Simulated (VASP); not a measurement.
# BeNi (Pm-3m) in VASP: a series of runs

BeNi is run at these levels: PBEsol; tasks: single point, relaxation of cell and atoms.

Program: VASP 6.6.1. These are calculated values, not measurements. Logs are shortened: lines on timing, memory, paths and dates and some standing lists are left out, and cuts for length are marked.

**1. The cell of the first run**

Symmetry: Pm-3m, No. 221, cubic system. The conventional cell has a = 2.583 Å, b = 2.583 Å, c = 2.583 Å, α = 90.00°, β = 90.00°, γ = 90.00°. Be (site symmetry m-3m) has 8 Ni at 2.24 Å and 6 Be at 2.58 Å within 3.0 Å. Within 3.0 Å of Ni (site symmetry m-3m) lie 8 Be at 2.24 Å and 6 Ni at 2.58 Å.

**2. Single point, PBEsol**

Input file INCAR:

```
SYSTEM = BeNi
  ALGO = Normal
  EDIFF = 1E-7
  ENCUT = 520
  GGA = PS
  ISIF = 2
  ISMEAR = -1
  LASPH = .True.
  LCHARG = .True.
  LELF = .True.
  LREAL = .False.
  LVHAR = .True.
  LWAVE = .False.
  NBANDS = 13
  NELM = 100
  PREC = Accurate
  SIGMA = 0.05
```

Input file KPOINTS:

```
k-points
0
Gamma
  16 16 16
  0 0 0
```

Input file POSCAR:

```
BeNi
1.0
    2.5833028501      0.0000000000      0.0000000000
    0.0000000000      2.5833028501      0.0000000000
    0.0000000000      0.0000000000      2.5833028501
Be Ni
1 1
Direct
    0.0000000000      0.0000000000      0.0000000000
    0.5000000000      0.5000000000      0.5000000000
```

Potentials or basis: VASP PAW PBE potentials, release 64 (Be, Ni).

Run with:

```console
cat potpaw_PBE.64/Be/POTCAR potpaw_PBE.64/Ni/POTCAR > POTCAR
mpirun -np 1 vasp_std > vasp.out
```

OUTCAR:

```text
SYSTEM = BeNi
   EDIFF = 1E-7
   ENCUT = 520
   GGA = PS
   ISIF = 2
   ISMEAR = -1
   LASPH = .True.
   LREAL = .False.
   NELM = 100
   PREC = Accurate

 ion  position               nearest neighbor table
   1  0.000  0.000  0.000-   2 2.24   2 2.24   2 2.24   2 2.24   2 2.24   2 2.24   2 2.24   2 2.24

   2  0.500  0.500  0.500-   1 2.24   1 2.24   1 2.24   1 2.24   1 2.24   1 2.24   1 2.24   1 2.24

  LATTYP: Found a simple cubic cell.
 ALAT       =     2.5833028501

  Lattice vectors:

 A1 = (   2.5833028501,   0.0000000000,   0.0000000000)
 A2 = (   0.0000000000,   2.5833028501,   0.0000000000)
 A3 = (   0.0000000000,   0.0000000000,   2.5833028501)

Analysis of symmetry for initial positions (statically):
=====================================================================
 Subroutine PRICEL returns:
 Original cell was already a primitive cell.

 Routine SETGRP: Setting up the symmetry group for a
 simple cubic supercell.

 Subroutine GETGRP returns: Found 48 space group operations
 (whereof 48 operations were pure point group operations)
 out of a pool of 48 trial point group operations.

The static configuration has the point symmetry O_h .

Analysis of symmetry for dynamics (positions and initial velocities):
=====================================================================
 Subroutine PRICEL returns:
 Original cell was already a primitive cell.

 Routine SETGRP: Setting up the symmetry group for a
 simple cubic supercell.

 Subroutine GETGRP returns: Found 48 space group operations
 (whereof 48 operations were pure point group operations)
 out of a pool of 48 trial point group operations.

The dynamic configuration has the point symmetry O_h .

 Subroutine INISYM returns: Found 48 space group operations
 (whereof 48 operations are pure point group operations),
 and found     1 'primitive' translations

----------------------------------------------------------------------------------------

                                     Primitive cell

  volume of cell :      17.2396

  direct lattice vectors                    reciprocal lattice vectors
     2.583302850  0.000000000  0.000000000     0.387101342  0.000000000  0.000000000
     0.000000000  2.583302850  0.000000000     0.000000000  0.387101342  0.000000000
     0.000000000  0.000000000  2.583302850     0.000000000  0.000000000  0.387101342

  length of vectors
     2.583302850  2.583302850  2.583302850     0.387101342  0.387101342  0.387101342

  position of ions in fractional coordinates (direct lattice)
     0.000000000  0.000000000  0.000000000
     0.500000000  0.500000000  0.500000000

  ion indices of the primitive-cell ions
   primitive index   ion index
                 1           1
                 2           2

----------------------------------------------------------------------------------------

 KPOINTS: k-points

Automatic generation of k-mesh.
 Grid dimensions read from file:
 generate k-points for:   16   16   16

 Generating k-lattice:

  Cartesian coordinates                     Fractional coordinates (reciprocal lattice)
     0.024193834  0.000000000  0.000000000     0.062500000  0.000000000  0.000000000
     0.000000000  0.024193834  0.000000000     0.000000000  0.062500000  0.000000000
     0.000000000  0.000000000  0.024193834     0.000000000  0.000000000  0.062500000

  Length of vectors
     0.024193834  0.024193834  0.024193834

  Shift w.r.t. Gamma in fractional coordinates (k-lattice)
     0.000000000  0.000000000  0.000000000

 Subroutine IBZKPT returns following result:
 ===========================================

 Found    165 irreducible k-points:

 Following reciprocal coordinates:
            Coordinates               Weight
  0.000000  0.000000  0.000000      1.000000
  0.062500  0.000000  0.000000      6.000000
  0.125000  0.000000  0.000000      6.000000
  0.187500  0.000000  0.000000      6.000000
  0.250000  0.000000  0.000000      6.000000
  0.312500  0.000000  0.000000      6.000000
[... 16 lines left out ...]
  0.437500  0.125000  0.000000     24.000000
  0.500000  0.125000  0.000000     12.000000
 [... further k-points ...]
   k-points           NKPTS =    165   k-points in BZ     NKDIM =    165   number of bands    NBANDS=     13
   number of dos      NEDOS =    301   number of ions     NIONS =      2
   total plane-waves  NPLWV =   8000
   dimension x,y,z NGX =    20 NGY =   20 NGZ =   20
   dimension x,y,z NGXF=    40 NGYF=   40 NGZF=   40
   ions per type =               1   1
   NGX,Y,Z   is equivalent  to a cutoff of  12.87, 12.87, 12.87 a.u.
   NGXF,Y,Z  is equivalent  to a cutoff of  25.74, 25.74, 25.74 a.u.
 SYSTEM =  BeNi
   PREC   = accura    normal or accurate (medium, high low for compatibility)
   ISTART =      0    job   : 0-new  1-cont  2-samecut
   ICHARG =      2    charge: 1-file 2-atom 10-const
   ISPIN  =      1    spin polarized calculation?
   LNONCOLLINEAR =      F non collinear calculations
   LSORBIT =      F    spin-orbit coupling
   LASPH  =      T    aspherical Exc in radial PAW
   ENCUT  =  520.0 eV  38.22 Ry    6.18 a.u.   4.80  4.80  4.80*2*pi/ulx,y,z
   NELM   =    100;   NELMIN=  2; NELMDL= -5     # of ELM steps
   EDIFF  = 0.1E-06   stopping-criterion for ELM
   LREAL  =      F    real-space projection
   EDIFFG = 0.1E-05   stopping-criterion for IOM
   NSW    =      0    number of steps for IOM
   IBRION =     -1    ionic relax: 0-MD 1-quasi-New 2-CG
   NFREE  =      0    steps in history (QN), initial steepest desc. (CG)
   ISIF   =      2    stress and relaxation
   ISYM   =      2    0-nonsym 1-usesym 2-fastsym
   POTIM  = 0.5000    time-step for ionic-motion
   TEBEG  =    0.0;   TEEND  =   0.0 temperature during run
   PSTRESS=    0.0 pullay stress
   NELECT =      12.0000    total number of electrons
   NUPDOWN=      -1.0000    fix difference up-down
   EMIN   =  10.00;   EMAX   =-10.00  energy-range for DOS
   EFERMI =   0.00;   METHOD = LEGACY
   ISMEAR =    -1;   SIGMA  =   0.05  broadening in eV -4-tet -1-fermi 0-gaus
   EFERMI_NEDOS =   21; number of points for ismear=-14 and -15
   IALGO  =     38    algorithm
   IMIX   =      4    mixing-type and parameters
     AMIX     =   0.40;   BMIX     =  1.00
     AMIX_MAG =   1.60;   BMIX_MAG =  1.00
  volume/ion in A,a.u.               =       8.62        58.17
  Fermi-wavevector in a.u.,A,eV,Ry     =   1.450864  2.741735 28.640335  2.105005
  Thomas-Fermi vector in A             =   2.568427
   LORBIT       =      0    0 simple, 1 ext, 2 COOP (PROOUT), +10 PAW based schemes
   GGA     = PS    functional components
   LHFCALC =     F    Hartree Fock is set to
   AEXX    =    0.0000 exact exchange contribution
   IVDW    =     0    specifies the selected vdW correction
   LEPSILON=     F    determine dielectric tensor
   LRPA    =     F    only Hartree local field effects (RPA)
 non-spin polarized calculation
  energy-cutoff  :      520.00
  volume of cell :       17.24
 maximum number of plane-waves:       480
 NGX is ok and might be reduce to    20
   NGX =  9   NGY =  9   NGZ =  9

 number of electron      12.0000018 magnetization

 Free energy of the ion-electron system (eV)
  ---------------------------------------------------
  ext. energy  EPLUGINS =         0.00000000
  ---------------------------------------------------
  free energy    TOTEN  =       -11.12012543 eV

  energy without entropy =      -11.11216985  energy(sigma->0) =      -11.11614764

 E-fermi :   9.2180     XC(G=0): -12.6568

 val. band max:        9.2164943180   @ k =   0.5000   0.0000   0.0000
 cond. band min:       9.2241916405   @ k =   0.5000   0.1250   0.1250
 fundamental gap:      0.0076973225
 Fermi energy:         9.2180130960

 k-point     1 :       0.0000    0.0000    0.0000
  band No.  band energies     occupation
      1      -1.2836      2.00000
      2       5.5331      2.00000
      3       5.5331      2.00000
      4       7.8744      2.00000
      5       7.8744      2.00000
      6       7.8744      2.00000
      7      16.2309      0.00000
      8      16.2309      0.00000
      9      16.2309      0.00000
     10      23.5996      0.00000
     11      23.5996      0.00000
     12      30.2093      0.00000
     13      37.7020      0.00000

 k-point     2 :       0.0625    0.0000    0.0000
  band No.  band energies     occupation
      1      -1.2036      2.00000
      2       5.5421      2.00000
      3       5.5489      2.00000
      4       7.8262      2.00000
      5       7.8262      2.00000
      6       7.8777      2.00000
      7      15.7248      0.00000
      8      16.3584      0.00000
      9      16.3584      0.00000
     10      23.6176      0.00000
     11      24.1557      0.00000
     12      30.2163      0.00000
     13      36.9614      0.00000

 k-point     3 :       0.1250    0.0000    0.0000
  band No.  band energies     occupation
      1      -0.9661      2.00000
      2       5.5620      2.00000
      3       5.5943      2.00000
      4       7.6936      2.00000
      5       7.6936      2.00000
      6       7.8870      2.00000
      7      14.5484      0.00000
      8      16.7286      0.00000
      9      16.7286      0.00000
     10      23.6716      0.00000
     11      25.4294      0.00000
     12      30.2624      0.00000
     13      35.1776      0.00000
[... 305 lines left out ...]
 k-point    23 :       0.4375    0.1250    0.0000
  band No.  band energies     occupation
      1       2.3098      2.00000
      2       4.5459      2.00000
      3       6.0542      2.00000
      4       6.8829      2.00000
      5       6.9120      2.00000
      6       7.8399      2.00000
      7       9.3875      0.06524
      8      18.8251      0.00000
      9      20.7384      0.00000
     10      23.0533      0.00000
     11      26.3306      0.00000
     12      27.1019      0.00000
     13      29.6163      0.00000

 k-point    24 :       0.5000    0.1250    0.0000
  band No.  band energies     occupation
      1       2.6871      2.00000
      2       4.2314      2.00000
      3       6.0783      2.00000
      4       6.8776      2.00000
      5       6.8798      2.00000
      6       7.8446      2.00000
      7       9.2017      1.16197
      8      19.1861      0.00000
      9      21.0354      0.00000
     10      22.5943      0.00000
     11      26.4210      0.00000
     12      26.6746      0.00000
     13      29.5264      0.00000

 [... further k-points ...]

------------------------ aborting loop because EDIFF is reached ----------------------------------------

  FORCE on cell =-STRESS in cart. coord.  units (eV):
  Direction    XX          YY          ZZ          XY          YZ          ZX
  --------------------------------------------------------------------------------------
  -------------------------------------------------------------------------------------
  Total        0.0294332      0.0294332      0.0294332     -0.0000000      0.0000000     -0.0000000
  in kB        2.7354100      2.7354100      2.7354100     -0.0000000      0.0000000     -0.0000000
  external PRESSURE =       2.7354100 kB  Pullay stress =       0.0000000 kB

 VOLUME and BASIS-vectors are now :
 -----------------------------------------------------------------------------
  energy-cutoff  :      520.00
  volume of cell :       17.24
      direct lattice vectors                 reciprocal lattice vectors
     2.583302850  0.000000000  0.000000000     0.387101342  0.000000000  0.000000000
     0.000000000  2.583302850  0.000000000     0.000000000  0.387101342  0.000000000
     0.000000000  0.000000000  2.583302850     0.000000000  0.000000000  0.387101342

 POSITION                                       TOTAL-FORCE (eV/Angst)
 -----------------------------------------------------------------------------------
      0.00000      0.00000      0.00000         0.000000      0.000000      0.000000
      1.29165      1.29165      1.29165         0.000000      0.000000      0.000000
 -----------------------------------------------------------------------------------
    total drift:                               -0.000000      0.000000     -0.000000

  FREE ENERGIE OF THE ION-ELECTRON SYSTEM (eV)
  ---------------------------------------------------
  free  energy   TOTEN  =       -11.1201254301 eV

  energy  without entropy=      -11.1121698512  energy(sigma->0) =      -11.11614764
```

It took 50 s on 1 thread of Intel Xeon 8259CL, shared host; peak memory 0.16 GiB.

Results:

* Free energy: -11.1201 eV
* Pressure: 0.3 GPa
* Band gap on the k mesh: zero (bands 6 and 7 overlap by 6.48 eV)

Caveat: the PAW data sets were made with another functional, which shifts forces and pressure a little.

(Continued in part 2 of 2.)
